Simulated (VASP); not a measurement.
# NbB2 (P6/mmm) in VASP: notebook

Runs on NbB2. Level: PBEsol. Tasks: single point.

Program: VASP 6.6.1. These are calculated values, not measurements. Logs are shortened: lines on timing, memory, paths and dates and some standing lists are left out, and cuts for length are marked.

### 1 The cell of the first run

Symmetry: P6/mmm, No. 191, hexagonal system. The conventional cell has a = 2.973 Å, b = 2.973 Å, c = 3.136 Å, α = 90.00°, β = 90.00°, γ = 120.00°. Nb (site symmetry 6/mmm) has 12 B at 2.32 Å and 8 Nb at 2.97 to 3.14 Å within 3.2 Å. Within 2.4 Å of B (site symmetry -6m2) lie 3 B at 1.72 Å and 6 Nb at 2.32 Å.

### 2 Single point, PBEsol

The input, INCAR:

```
ALGO     = Normal         # electronic algorithm
EDIFF    = 1E-6           # SCF threshold, eV
ENCUT    = 520            # plane-wave cutoff, eV
GGA      = PS             # functional
ISIF     = 2              # what is computed and relaxed
ISMEAR   = 0              # smearing method
LASPH    = T              # aspherical terms in the spheres
LCHARG   = F              # write CHGCAR
LREAL    = F              # projectors in reciprocal space
LWAVE    = F              # write WAVECAR
NBANDS   = 16             # bands
NELM     = 80             # most SCF steps
PREC     = Accurate       # precision mode
SIGMA    = 0.1            # smearing width, eV
```

The input, KPOINTS:

```
k-points
0
Gamma
  15 15 12
```

The input, POSCAR:

```
NbB2
1.0
    2.9730306503      0.0000000000      0.0000000000
   -1.4865153252      2.5747200694      0.0000000000
    0.0000000000      0.0000000000      3.1360009862
Nb B
1 2
Direct
    0.0000000000      0.0000000000      0.0000000000
    0.3333333333      0.6666666667      0.5000000000
    0.6666666667      0.3333333333      0.5000000000
```

Potentials or basis: VASP PAW PBE potentials, release 64 (Nb_sv, B).

Launch:

```bash
$ cat potpaw_PBE.64/Nb_sv/POTCAR potpaw_PBE.64/B/POTCAR > POTCAR
$ mpirun -np 1 vasp_std > vasp.out
```

OUTCAR:

```text
EDIFF = 1E-6
   ENCUT = 520
   GGA = PS
   ISIF = 2
   ISMEAR = 0
   LASPH = T
   LREAL = F
   NELM = 80
   PREC = Accurate

 ion  position               nearest neighbor table
   1  0.000  0.000  0.000-   2 2.32   3 2.32   2 2.32   3 2.32   3 2.32   3 2.32   2 2.32   2 2.32
                             3 2.32   3 2.32   2 2.32   2 2.32
   2  0.333  0.667  0.500-   3 1.72   3 1.72   3 1.72   1 2.32   1 2.32   1 2.32   1 2.32   1 2.32
                             1 2.32
   3  0.667  0.333  0.500-   2 1.72   2 1.72   2 1.72   1 2.32   1 2.32   1 2.32   1 2.32   1 2.32
                             1 2.32

  LATTYP: Found a hexagonal cell.
 ALAT       =     2.9730306503
 C/A-ratio  =     1.0548162313

  Lattice vectors:

 A1 = (   2.9730306503,   0.0000000000,   0.0000000000)
 A2 = (  -1.4865153252,   2.5747200694,   0.0000000000)
 A3 = (   0.0000000000,   0.0000000000,   3.1360009862)

Analysis of symmetry for initial positions (statically):
=====================================================================
 Subroutine PRICEL returns:
 Original cell was already a primitive cell.

 Routine SETGRP: Setting up the symmetry group for a
 hexagonal supercell.

 Subroutine GETGRP returns: Found 24 space group operations
 (whereof 24 operations were pure point group operations)
 out of a pool of 24 trial point group operations.

The static configuration has the point symmetry D_6h.

Analysis of symmetry for dynamics (positions and initial velocities):
=====================================================================
 Subroutine PRICEL returns:
 Original cell was already a primitive cell.

 Routine SETGRP: Setting up the symmetry group for a
 hexagonal supercell.

 Subroutine GETGRP returns: Found 24 space group operations
 (whereof 24 operations were pure point group operations)
 out of a pool of 24 trial point group operations.

The dynamic configuration has the point symmetry D_6h.

 Subroutine INISYM returns: Found 24 space group operations
 (whereof 24 operations are pure point group operations),
 and found     1 'primitive' translations

----------------------------------------------------------------------------------------

                                     Primitive cell

  volume of cell :      24.0052

  direct lattice vectors                    reciprocal lattice vectors
     2.973030650  0.000000000  0.000000000     0.336357111  0.194195868  0.000000000
    -1.486515325  2.574720069  0.000000000     0.000000000  0.388391737  0.000000000
     0.000000000  0.000000000  3.136000986     0.000000000  0.000000000  0.318877451

  length of vectors
     2.973030650  2.973030650  3.136000986     0.388391737  0.388391737  0.318877451

  position of ions in fractional coordinates (direct lattice)
     0.000000000  0.000000000  0.000000000
     0.333333333  0.666666667  0.500000000
     0.666666667  0.333333333  0.500000000

  ion indices of the primitive-cell ions
   primitive index   ion index
                 1           1
                 2           2
                 3           3

----------------------------------------------------------------------------------------

 KPOINTS: k-points

Automatic generation of k-mesh.
 Grid dimensions read from file:
 generate k-points for:   15   15   12

 Generating k-lattice:

  Cartesian coordinates                     Fractional coordinates (reciprocal lattice)
     0.022423807  0.012946391  0.000000000     0.066666667  0.000000000  0.000000000
     0.000000000  0.025892782  0.000000000     0.000000000  0.066666667  0.000000000
     0.000000000  0.000000000  0.026573121     0.000000000  0.000000000  0.083333333

  Length of vectors
     0.025892782  0.025892782  0.026573121

  Shift w.r.t. Gamma in fractional coordinates (k-lattice)
     0.000000000  0.000000000  0.000000000

 Subroutine IBZKPT returns following result:
 ===========================================

 Found    189 irreducible k-points:

 Following reciprocal coordinates:
            Coordinates               Weight
  0.000000  0.000000  0.000000      1.000000
  0.066667  0.000000  0.000000      6.000000
  0.133333 -0.000000  0.000000      6.000000
  0.200000  0.000000  0.000000      6.000000
  0.266667 -0.000000  0.000000      6.000000
  0.333333  0.000000  0.000000      6.000000
[... 16 lines left out ...]
  0.333333  0.200000  0.000000     12.000000
  0.400000  0.200000  0.000000      6.000000
 [... further k-points ...]
   k-points           NKPTS =    189   k-points in BZ     NKDIM =    189   number of bands    NBANDS=     16
   number of dos      NEDOS =    301   number of ions     NIONS =      3
   total plane-waves  NPLWV =  13824
   dimension x,y,z NGX =    24 NGY =   24 NGZ =   24
   dimension x,y,z NGXF=    48 NGYF=   48 NGZF=   48
   ions per type =               1   2
   NGX,Y,Z   is equivalent  to a cutoff of  13.42, 13.42, 12.72 a.u.
   NGXF,Y,Z  is equivalent  to a cutoff of  26.84, 26.84, 25.45 a.u.
 SYSTEM =  unknown system
   PREC   = accura    normal or accurate (medium, high low for compatibility)
   ISTART =      0    job   : 0-new  1-cont  2-samecut
   ICHARG =      2    charge: 1-file 2-atom 10-const
   ISPIN  =      1    spin polarized calculation?
   LNONCOLLINEAR =      F non collinear calculations
   LSORBIT =      F    spin-orbit coupling
   LASPH  =      T    aspherical Exc in radial PAW
   ENCUT  =  520.0 eV  38.22 Ry    6.18 a.u.   5.53  5.53  5.83*2*pi/ulx,y,z
   NELM   =     80;   NELMIN=  2; NELMDL= -5     # of ELM steps
   EDIFF  = 0.1E-05   stopping-criterion for ELM
   LREAL  =      F    real-space projection
   EDIFFG = 0.1E-04   stopping-criterion for IOM
   NSW    =      0    number of steps for IOM
   IBRION =     -1    ionic relax: 0-MD 1-quasi-New 2-CG
   NFREE  =      0    steps in history (QN), initial steepest desc. (CG)
   ISIF   =      2    stress and relaxation
   ISYM   =      2    0-nonsym 1-usesym 2-fastsym
   POTIM  = 0.5000    time-step for ionic-motion
   TEBEG  =    0.0;   TEEND  =   0.0 temperature during run
   PSTRESS=    0.0 pullay stress
   NELECT =      19.0000    total number of electrons
   NUPDOWN=      -1.0000    fix difference up-down
   EMIN   =  10.00;   EMAX   =-10.00  energy-range for DOS
   EFERMI =   0.00;   METHOD = LEGACY
   ISMEAR =     0;   SIGMA  =   0.10  broadening in eV -4-tet -1-fermi 0-gaus
   EFERMI_NEDOS =   21; number of points for ismear=-14 and -15
   IALGO  =     38    algorithm
   IMIX   =      4    mixing-type and parameters
     AMIX     =   0.40;   BMIX     =  1.00
     AMIX_MAG =   1.60;   BMIX_MAG =  1.00
  volume/ion in A,a.u.               =       8.00        54.00
  Fermi-wavevector in a.u.,A,eV,Ry     =   1.514343  2.861693 31.201340  2.293234
  Thomas-Fermi vector in A             =   2.624013
   LORBIT       =      0    0 simple, 1 ext, 2 COOP (PROOUT), +10 PAW based schemes
   GGA     = PS    functional components
   LHFCALC =     F    Hartree Fock is set to
   AEXX    =    0.0000 exact exchange contribution
   IVDW    =     0    specifies the selected vdW correction
   LEPSILON=     F    determine dielectric tensor
   LRPA    =     F    only Hartree local field effects (RPA)
 non-spin polarized calculation
 Gauss-broadening in eV      SIGMA  =   0.10
  energy-cutoff  :      520.00
  volume of cell :       24.01
 maximum number of plane-waves:       672
 NGX is ok and might be reduce to    24
   NGX = 11   NGY = 11   NGZ = 11

 number of electron      19.0000000 magnetization

 Free energy of the ion-electron system (eV)
  ---------------------------------------------------
  ext. energy  EPLUGINS =         0.00000000
  ---------------------------------------------------
  free energy    TOTEN  =       -26.94790742 eV

  energy without entropy =      -26.94357756  energy(sigma->0) =      -26.94574249

 E-fermi :  14.5248     XC(G=0): -13.8870

 val. band max:       14.5149289401   @ k =   0.3333   0.0667   0.1667
 cond. band min:      14.5382851798   @ k =   0.0667   0.0667   0.5000
 fundamental gap:      0.0233562396
 Fermi energy:        14.5247536191

 k-point     1 :       0.0000    0.0000    0.0000
  band No.  band energies     occupation
      1     -40.9970      2.00000
      2     -17.2517      2.00000
      3     -16.6507      2.00000
      4     -16.6507      2.00000
      5      -0.6592      2.00000
      6       9.4506      2.00000
[... 8 lines left out ...]
     15      19.0573      0.00000
     16      19.3092      0.00000

 k-point     2 :       0.0667    0.0000    0.0000
  band No.  band energies     occupation
      1     -40.9903      2.00000
      2     -17.2426      2.00000
      3     -16.7056      2.00000
      4     -16.6628      2.00000
      5      -0.5541      2.00000
      6       9.2179      2.00000
[... 8 lines left out ...]
     15      19.9209      0.00000
     16      20.0018      0.00000

 k-point     3 :       0.1333   -0.0000    0.0000
  band No.  band energies     occupation
      1     -40.9714      2.00000
      2     -17.2169      2.00000
      3     -16.8585      2.00000
      4     -16.6966      2.00000
      5      -0.2494      2.00000
      6       8.6160      2.00000
[... 8 lines left out ...]
     15      20.8687      0.00000
     16      21.4334      0.00000

 k-point     4 :       0.2000    0.0000    0.0000
  band No.  band energies     occupation
      1     -40.9435      2.00000
      2     -17.1789      2.00000
      3     -17.0776      2.00000
      4     -16.7459      2.00000
      5       0.2268      2.00000
      6       7.8231      2.00000
[... 8 lines left out ...]
     15      21.3763      0.00000
     16      22.2892      0.00000
[... 324 lines left out ...]
 k-point    22 :       0.2667    0.2000    0.0000
  band No.  band energies     occupation
      1     -40.8494      2.00000
      2     -17.5994      2.00000
      3     -17.0870      2.00000
      4     -17.0505      2.00000
      5       2.4983      2.00000
      6       5.8495      2.00000
[... 8 lines left out ...]
     15      22.9537      0.00000
     16      25.5249      0.00000

 k-point    23 :       0.3333    0.2000    0.0000
  band No.  band energies     occupation
      1     -40.8337      2.00000
      2     -17.6647      2.00000
      3     -17.1613      2.00000
      4     -17.0290      2.00000
      5       3.2907      2.00000
      6       5.1770      2.00000
[... 8 lines left out ...]
     15      23.6179      0.00000
     16      25.4609      0.00000

 k-point    24 :       0.4000    0.2000    0.0000
  band No.  band energies     occupation
      1     -40.8281      2.00000
      2     -17.6867      2.00000
      3     -17.1884      2.00000
      4     -17.0214      2.00000
      5       3.8431      2.00000
      6       4.6566      2.00000
[... 8 lines left out ...]
     15      24.1057      0.00000
     16      25.3254      0.00000

 [... further k-points ...]

------------------------ aborting loop because EDIFF is reached ----------------------------------------

  FORCE on cell =-STRESS in cart. coord.  units (eV):
  Direction    XX          YY          ZZ          XY          YZ          ZX
  --------------------------------------------------------------------------------------
  -------------------------------------------------------------------------------------
  Total        7.4836412      7.4836412      7.4241703     -0.0000000      0.0000000     -0.0000000
  in kB      499.4798205    499.4798205    495.5105598     -0.0000000      0.0000000     -0.0000000
  external PRESSURE =     498.1567336 kB  Pullay stress =       0.0000000 kB

 VOLUME and BASIS-vectors are now :
 -----------------------------------------------------------------------------
  energy-cutoff  :      520.00
  volume of cell :       24.01
      direct lattice vectors                 reciprocal lattice vectors
     2.973030650  0.000000000  0.000000000     0.336357111  0.194195868  0.000000000
    -1.486515325  2.574720069  0.000000000     0.000000000  0.388391737  0.000000000
     0.000000000  0.000000000  3.136000986     0.000000000  0.000000000  0.318877451

 POSITION                                       TOTAL-FORCE (eV/Angst)
 -----------------------------------------------------------------------------------
      0.00000      0.00000      0.00000         0.000000      0.000000      0.000000
     -0.00000      1.71648      1.56800        -0.000000      0.000000     -0.000000
      1.48652      0.85824      1.56800         0.000000     -0.000000      0.000000
 -----------------------------------------------------------------------------------
    total drift:                               -0.000000      0.000000      0.000000

  FREE ENERGIE OF THE ION-ELECTRON SYSTEM (eV)
  ---------------------------------------------------
  free  energy   TOTEN  =       -26.9479074221 eV

  energy  without entropy=      -26.9435775597  energy(sigma->0) =      -26.94574249
```

Run time: 88 s. Hardware: 1 thread of Intel Xeon 8259CL, shared host; peak memory 0.2 GiB.

What came out:

```
Free energy            : -26.9479 eV
Pressure               : 49.8 GPa
Band gap on the k mesh : zero (an odd number of electrons rules out a gap without spin polarisation)
```

Stress tensor (GPa, compression positive):
```
49.95  0.00  0.00
 0.00 49.95  0.00
 0.00  0.00 49.55
```

Levels at points of the mesh, in eV from the Fermi level:
```csv
k point,band 5,band 6,band 7,band 8,band 9,band 10,band 11,band 12,band 13,band 14
"(0.00, 0.00, 0.00)",-15.18,-5.07,-5.07,-5.04,-3.18,1.58,1.58,3.82,3.82,4.53
"(0.00, 0.00, 0.50)",-12.14,-9.36,-2.35,-2.35,-2.23,-2.23,-1.43,-1.43,1.10,4.18
```

Caveat: the cell stands under pressure; the PAW data sets were made with another functional, which shifts forces and pressure a little; an odd number of electrons without spin polarisation forces a metal; a magnetic or distorted state may lie lower.

### 3 Single point, PBEsol

This run uses another cell than the first one, of 8.47 Å³/atom.

The input, INCAR:

```
SYSTEM = NbB2
  PREC = Accurate
  ENCUT = 520
  EDIFF = 1E-6
  ISMEAR = 0
  SIGMA = 0.1
  LREAL = .FALSE.
  LASPH = .TRUE.
  NELM = 100
  ALGO = Normal
  ISIF = 2
  LWAVE = .FALSE.
  LCHARG = .FALSE.
  GGA = PS
  NBANDS = 16
```

The input, KPOINTS:

```
regular mesh
0
G
  15 15 12
  0 0 0
```

The input, POSCAR:

```
NbB2
1.0
    3.0264201290      0.0000000000      0.0000000000
   -1.5132100645      2.6209567143      0.0000000000
    0.0000000000      0.0000000000      3.2023672362
Nb B
1 2
Direct
    0.0000000000      0.0000000000      0.0000000000
    0.3333333333      0.6666666667      0.5000000000
    0.6666666667      0.3333333333      0.5000000000
```

Potentials or basis: VASP PAW PBE potentials, release 64 (Nb_sv, B).

Launch:

```bash
$ cat potpaw_PBE.64/Nb_sv/POTCAR potpaw_PBE.64/B/POTCAR > POTCAR
$ mpirun -np 1 vasp_std > vasp.out
```

It took 82 s on 1 thread of Intel Xeon 8259CL, shared host; peak memory 0.2 GiB.

The run converged. Its results:

```
Free energy            : -27.2696 eV
Pressure               : 24.8 GPa
Band gap on the k mesh : zero (an odd number of electrons rules out a gap without spin polarisation)
```

Stress tensor (GPa, compression positive):
```
24.94  0.00  0.00
 0.00 24.94  0.00
 0.00  0.00 24.63
```

Levels at points of the mesh, in eV from the Fermi level:
```csv
k point,band 7,band 8,band 9,band 10,band 11,band 12
"(0.00, 0.00, 0.00)",-4.78,-4.73,-3.16,1.43,1.43,3.55
"(0.00, 0.00, 0.50)",-2.20,-2.20,-2.07,-2.07,-1.33,-1.33
```

Caveat: the cell stands under pressure; the PAW data sets were made with another functional, which shifts forces and pressure a little; an odd number of electrons without spin polarisation forces a metal; a magnetic or distorted state may lie lower.

The gap in the log of VASP goes by the Fermi energy; the results here count the filled bands.